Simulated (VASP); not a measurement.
# SrPd5 in VASP: single point with r2SCAN

Aim: the single point of SrPd5 with r2SCAN.

Everything below comes from runs of VASP 6.6.1. Logs are shortened: lines on timing, memory, paths and dates and some standing lists are left out, and cuts for length are marked.

## Step 1: The cell of the first run

The typed cell holds 6 atoms: a = 5.449 Å, b = 5.449 Å, c = 4.447 Å, α = 90.00°, β = 90.00°, γ = 120.00°.

## Step 2: Single point, r2SCAN, collinear spin, zero start

Input file POSCAR:

```
SrPd5
1.0
    5.4488670800      0.0000000000      0.0000000000
   -2.7244335400      4.7188538200      0.0000000000
    0.0000000000      0.0000000000      4.4469039000
Pd Sr
5 1
Direct
    0.3333000000      0.6667000000      0.0000000000
    0.6666000000      0.3333000000      0.0000000000
    0.5000000000      0.0000000000      0.5000000000
    0.5000000000      0.5000000000      0.5000000000
    0.0000000000      0.5000000000      0.5000000000
    0.0000000000      0.0000000000      0.0000000000
```

Input file INCAR.step1:

```
SYSTEM = SrPd5
ALGO     = Normal         ! electronic algorithm
EDIFF    = 1E-4           ! SCF threshold, eV
ENCUT    = 520            ! plane-wave cutoff, eV
GGA      = PE             ! functional
ISMEAR   = -1             ! smearing method
ISPIN    = 2              ! spin polarisation
LASPH    = .True.         ! aspherical terms in the spheres
LCHARG   = .False.        ! write CHGCAR
LMAXMIX  = 4              ! l up to which the mixer works
LREAL    = .False.        ! projectors in reciprocal space
LWAVE    = .True.         ! write WAVECAR
MAGMOM   = 0 0 0 0 0 0    ! initial moments
NBANDS   = 43             ! bands
NELM     = 150            ! most SCF steps
PREC     = Accurate       ! precision mode
SIGMA    = 0.1            ! smearing width, eV
```

Input file INCAR.step2:

```
SYSTEM = SrPd5
ALGO     = Normal         ! electronic algorithm
EDIFF    = 1E-6           ! SCF threshold, eV
ENCUT    = 520            ! plane-wave cutoff, eV
ISIF     = 2              ! what is computed and relaxed
ISMEAR   = -1             ! smearing method
ISPIN    = 2              ! spin polarisation
ISTART   = 1            
LASPH    = .True.         ! aspherical terms in the spheres
LCHARG   = .False.        ! write CHGCAR
LMAXMIX  = 4              ! l up to which the mixer works
LMIXTAU  = .True.       
LORBIT   = 11             ! projections on sites
LREAL    = .False.        ! projectors in reciprocal space
LWAVE    = .False.        ! write WAVECAR
MAGMOM   = 0 0 0 0 0 0    ! initial moments
METAGGA  = R2SCAN         ! meta-GGA
NBANDS   = 43             ! bands
NELM     = 150            ! most SCF steps
PREC     = Accurate       ! precision mode
SIGMA    = 0.1            ! smearing width, eV
```

Input file KPOINTS:

```
k-points
0
Gamma
  5 5 5
  0 0 0
```

Potentials or basis: VASP PAW PBE potentials, release 64 (Pd, Sr_sv).

On the command line:

```sh
$ cat potpaw_PBE.64/Pd/POTCAR potpaw_PBE.64/Sr_sv/POTCAR > POTCAR
$ cp INCAR.step1 INCAR
$ mpirun -np 1 vasp_std > vasp.out
$ cp INCAR.step2 INCAR
$ mpirun -np 1 vasp_std > vasp.out
```

OUTCAR:

```text
SYSTEM = SrPd5
   EDIFF = 1E-6
   ENCUT = 520
   ISIF = 2
   ISMEAR = -1
   ISPIN = 2
   ISTART = 1
   LASPH = .True.
   LORBIT = 11
   LREAL = .False.
   METAGGA = R2SCAN
   NELM = 150
   PREC = Accurate

 ion  position               nearest neighbor table
   1  0.333  0.667  0.000-   3 2.72   3 2.72   5 2.72   5 2.72   4 2.72   4 2.72   2 3.15   6 3.15
                             6 3.15   2 3.15   2 3.15   6 3.15
   2  0.667  0.333  0.000-   3 2.72   3 2.72   4 2.72   4 2.72   5 2.72   5 2.72   1 3.15   6 3.15
                             6 3.15   1 3.15   1 3.15   6 3.15
   3  0.500  0.000  0.500-   1 2.72   2 2.72   1 2.72   2 2.72   4 2.72   5 2.72   4 2.72   5 2.72
                             6 3.52   6 3.52   6 3.52   6 3.52
   4  0.500  0.500  0.500-   2 2.72   2 2.72   1 2.72   1 2.72   3 2.72   3 2.72   5 2.72   5 2.72
                             6 3.52   6 3.52   6 3.52   6 3.52
   5  0.000  0.500  0.500-   1 2.72   1 2.72   2 2.72   2 2.72   3 2.72   3 2.72   4 2.72   4 2.72
                             6 3.52   6 3.52   6 3.52   6 3.52
   6  0.000  0.000  0.000-   2 3.15   1 3.15   1 3.15   2 3.15   2 3.15   1 3.15   4 3.52   5 3.52
                             4 3.52   5 3.52   5 3.52   5 3.52   4 3.52   4 3.52   3 3.52   3 3.52

  LATTYP: Found a hexagonal cell.
 ALAT       =     5.4488670800
 C/A-ratio  =     0.8161153199

  Lattice vectors:

 A1 = (   5.4488670800,   0.0000000000,   0.0000000000)
 A2 = (  -2.7244335400,   4.7188538200,   0.0000000000)
 A3 = (   0.0000000000,   0.0000000000,   4.4469039000)

Analysis of symmetry for initial positions (statically):
=====================================================================
 Subroutine PRICEL returns:
 Original cell was already a primitive cell.

 Routine SETGRP: Setting up the symmetry group for a
 hexagonal supercell.

 Subroutine GETGRP returns: Found  4 space group operations
 (whereof  4 operations were pure point group operations)
 out of a pool of 24 trial point group operations.

The static configuration has the point symmetry C_2v.

Analysis of symmetry for dynamics (positions and initial velocities):
=====================================================================
 Subroutine PRICEL returns:
 Original cell was already a primitive cell.

 Routine SETGRP: Setting up the symmetry group for a
 hexagonal supercell.

 Subroutine GETGRP returns: Found  4 space group operations
 (whereof  4 operations were pure point group operations)
 out of a pool of 24 trial point group operations.

The dynamic configuration has the point symmetry C_2v.

Analysis of structural, dynamic, and magnetic symmetry:
=====================================================================
 Subroutine PRICEL returns:
 Original cell was already a primitive cell.

 Routine SETGRP: Setting up the symmetry group for a
 hexagonal supercell.

 Subroutine GETGRP returns: Found  4 space group operations
 (whereof  4 operations were pure point group operations)
 out of a pool of 24 trial point group operations.

The overall configuration has the point symmetry C_2v.

 Subroutine INISYM returns: Found  4 space group operations
 (whereof  4 operations are pure point group operations),
 and found     1 'primitive' translations

----------------------------------------------------------------------------------------

                                     Primitive cell

  volume of cell :     114.3406

  direct lattice vectors                    reciprocal lattice vectors
     5.448867080  0.000000000  0.000000000     0.183524389  0.105957934  0.000000000
    -2.724433540  4.718853820  0.000000000     0.000000000  0.211915867  0.000000000
     0.000000000  0.000000000  4.446903900     0.000000000  0.000000000  0.224875559

  length of vectors
     5.448867080  5.448864055  4.446903900     0.211915750  0.211915867  0.224875559

  position of ions in fractional coordinates (direct lattice)
     0.333300000  0.666700000  0.000000000
     0.666600000  0.333300000  0.000000000
     0.500000000  0.000000000  0.500000000
     0.500000000  0.500000000  0.500000000
     0.000000000  0.500000000  0.500000000
     0.000000000  0.000000000  0.000000000

  ion indices of the primitive-cell ions
   primitive index   ion index
                 1           1
                 2           2
                 3           3
                 4           4
[... 57 lines left out ...]
   number of dos      NEDOS =    301   number of ions     NIONS =      6
   total plane-waves  NPLWV =  63504
   dimension x,y,z NGX =    42 NGY =   42 NGZ =   36
   dimension x,y,z NGXF=    84 NGYF=   84 NGZF=   72
   ions per type =               5   1
   NGX,Y,Z   is equivalent  to a cutoff of  12.81, 12.81, 13.46 a.u.
   NGXF,Y,Z  is equivalent  to a cutoff of  25.63, 25.63, 26.92 a.u.
 SYSTEM =  SrPd5
   PREC   = accura    normal or accurate (medium, high low for compatibility)
   ISTART =      1    job   : 0-new  1-cont  2-samecut
   ICHARG =      0    charge: 1-file 2-atom 10-const
   ISPIN  =      2    spin polarized calculation?
   LNONCOLLINEAR =      F non collinear calculations
   LSORBIT =      F    spin-orbit coupling
   LASPH  =      T    aspherical Exc in radial PAW
   ENCUT  =  520.0 eV  38.22 Ry    6.18 a.u.  10.13 10.13  8.27*2*pi/ulx,y,z
   NELM   =    150;   NELMIN=  2; NELMDL=  0     # of ELM steps
   EDIFF  = 0.1E-05   stopping-criterion for ELM
   LREAL  =      F    real-space projection
   EDIFFG = 0.1E-04   stopping-criterion for IOM
   NSW    =      0    number of steps for IOM
   IBRION =     -1    ionic relax: 0-MD 1-quasi-New 2-CG
   NFREE  =      0    steps in history (QN), initial steepest desc. (CG)
   ISIF   =      2    stress and relaxation
   ISYM   =      2    0-nonsym 1-usesym 2-fastsym
   POTIM  = 0.5000    time-step for ionic-motion
   TEBEG  =    0.0;   TEEND  =   0.0 temperature during run
   PSTRESS=    0.0 pullay stress
   NELECT =      60.0000    total number of electrons
   NUPDOWN=      -1.0000    fix difference up-down
   EMIN   =  10.00;   EMAX   =-10.00  energy-range for DOS
   EFERMI =   0.00;   METHOD = LEGACY
   ISMEAR =    -1;   SIGMA  =   0.10  broadening in eV -4-tet -1-fermi 0-gaus
   EFERMI_NEDOS =   21; number of points for ismear=-14 and -15
   IALGO  =     38    algorithm
   IMIX   =      4    mixing-type and parameters
     AMIX     =   0.40;   BMIX     =  1.00
     AMIX_MAG =   1.60;   BMIX_MAG =  1.00
  volume/ion in A,a.u.               =      19.06       128.60
  Fermi-wavevector in a.u.,A,eV,Ry     =   1.320460  2.495307 23.723299  1.743613
  Thomas-Fermi vector in A             =   2.450284
   LORBIT       =     11    0 simple, 1 ext, 2 COOP (PROOUT), +10 PAW based schemes
   METAGGA = R2SCAN    functional components
   LHFCALC =     F    Hartree Fock is set to
   AEXX    =    0.0000 exact exchange contribution
   IVDW    =     0    specifies the selected vdW correction
   LEPSILON=     F    determine dielectric tensor
   LRPA    =     F    only Hartree local field effects (RPA)
 spin polarized calculation
  energy-cutoff  :      520.00
  volume of cell :      114.34
 maximum number of plane-waves:      3096
 NGX is ok and might be reduce to    42
   NGX = 21   NGY = 21   NGZ = 17

 number of electron      59.9999998 magnetization      -0.0000001

 number of electron      59.9999998 magnetization       0.0000002

 Free energy of the ion-electron system (eV)
  ---------------------------------------------------
  ext. energy  EPLUGINS =         0.00000000
  ---------------------------------------------------
  free energy    TOTEN  =      -132.24838612 eV

  energy without entropy =     -132.07285499  energy(sigma->0) =     -132.16062056

 E-fermi :   6.5849     XC(G=0): -12.2197

 val. band max:        6.5632859575   @ k =  -0.4000   0.2000   0.0000
 cond. band min:       6.5986204379   @ k =   0.0000   0.2000   0.2000
 fundamental gap:      0.0353344804
 Fermi energy:         6.5848911031

 spin component 1

 k-point     1 :       0.0000    0.0000    0.0000
  band No.  band energies     occupation
      1     -29.3750      1.00000
      2     -10.8201      1.00000
      3     -10.8201      1.00000
      4     -10.8054      1.00000
      5       0.2332      1.00000
      6       1.6136      1.00000
[... 1069 lines left out ...]
     41      15.5676      0.00000
     42      15.9718      0.00000

 [... further k-points ...]

 spin component 2

 k-point     1 :       0.0000    0.0000    0.0000
  band No.  band energies     occupation
      1     -29.3750      1.00000
      2     -10.8201      1.00000
      3     -10.8201      1.00000
      4     -10.8054      1.00000
      5       0.2332      1.00000
      6       1.6136      1.00000
[... 1069 lines left out ...]
     41      15.5676      0.00000
     42      15.9718      0.00000

 [... further k-points ...]

 [bands above 42 left out]

------------------------ aborting loop because EDIFF is reached ----------------------------------------

  FORCE on cell =-STRESS in cart. coord.  units (eV):
  Direction    XX          YY          ZZ          XY          YZ          ZX
  --------------------------------------------------------------------------------------
  -------------------------------------------------------------------------------------
  Total       -1.5996258     -1.5999811     -2.0869198      0.0000000      0.0000000      0.0000000
  in kB      -22.4144715    -22.4194493    -29.2425922      0.0000000      0.0000000      0.0000000
  external PRESSURE =     -24.6921710 kB  Pullay stress =       0.0000000 kB

 VOLUME and BASIS-vectors are now :
 -----------------------------------------------------------------------------
  energy-cutoff  :      520.00
  volume of cell :      114.34
      direct lattice vectors                 reciprocal lattice vectors
     5.448867080  0.000000000  0.000000000     0.183524389  0.105957934  0.000000000
    -2.724433540  4.718853820  0.000000000     0.000000000  0.211915867  0.000000000
     0.000000000  0.000000000  4.446903900     0.000000000  0.000000000  0.224875559

 POSITION                                       TOTAL-FORCE (eV/Angst)
 -----------------------------------------------------------------------------------
     -0.00027      3.14606      0.00000         0.001040     -0.000567      0.000000
      2.72416      1.57279      0.00000         0.001040      0.000567      0.000000
      2.72443      0.00000      2.22345         0.000099      0.000000      0.000000
      1.36222      2.35943      2.22345        -0.000641      0.000428      0.000000
     -1.36222      2.35943      2.22345        -0.000641     -0.000428      0.000000
      0.00000      0.00000      0.00000        -0.000897      0.000000      0.000000
 -----------------------------------------------------------------------------------
    total drift:                                0.000006     -0.000000     -0.000000

  FREE ENERGIE OF THE ION-ELECTRON SYSTEM (eV)
  ---------------------------------------------------
  free  energy   TOTEN  =      -132.2483861178 eV

  energy  without entropy=     -132.0728549940  energy(sigma->0) =     -132.16062056

 total charge

# of ion       s       p       d       tot
------------------------------------------
    1        0.521   0.354   8.572   9.447
    2        0.521   0.354   8.572   9.447
    3        0.553   0.384   8.509   9.445
    4        0.553   0.383   8.509   9.445
    5        0.553   0.383   8.509   9.445
    6        2.019   5.858   0.198   8.075
--------------------------------------------------
tot          4.719   7.717  42.868  55.304

 magnetization (x)

# of ion       s       p       d       tot
------------------------------------------
    1        0.000   0.000   0.000   0.000
    2        0.000   0.000   0.000   0.000
    3       -0.000   0.000   0.000   0.000
    4       -0.000   0.000   0.000   0.000
    5       -0.000   0.000   0.000   0.000
    6        0.000   0.000  -0.000   0.000
--------------------------------------------------
tot         -0.000   0.000   0.000   0.000
```

Run time: 15 min. Hardware: 1 thread of Intel Xeon Platinum 8259CL at 2.50GHz (Skylake/Cascade Lake), shared host; peak memory 0.43 GiB.

What came out:

| Property | Result |
| --- | --- |
| Free energy | -132.2484 eV |
| Pressure | -2.5 GPa |
| Band gap on the k mesh | zero (filled and empty bands overlap) |
| Net moment | 0.00 μB per cell |
| Valence electrons inside the program's atomic spheres | Pd 9.45; Sr 8.07 |

Stress tensor (GPa, compression positive):
```
-2.24  0.00  0.00
 0.00 -2.24  0.00
 0.00  0.00 -2.92
```

Levels at points of the mesh, in eV from the Fermi level:
Spin up:
```
           k point  band 27  band 28  band 29  band 30  band 31  band 32  band 33  band 34
(0.00, 0.00, 0.00)    -0.91     0.23     0.23     0.34     2.24     2.58     3.03     3.03
```
Spin down:
```
           k point  band 28  band 29  band 30  band 31  band 32  band 33
(0.00, 0.00, 0.00)     0.23     0.23     0.34     2.24     2.58     3.03
```

Caveat: the PAW data sets were made with another functional, which shifts forces and pressure a little.
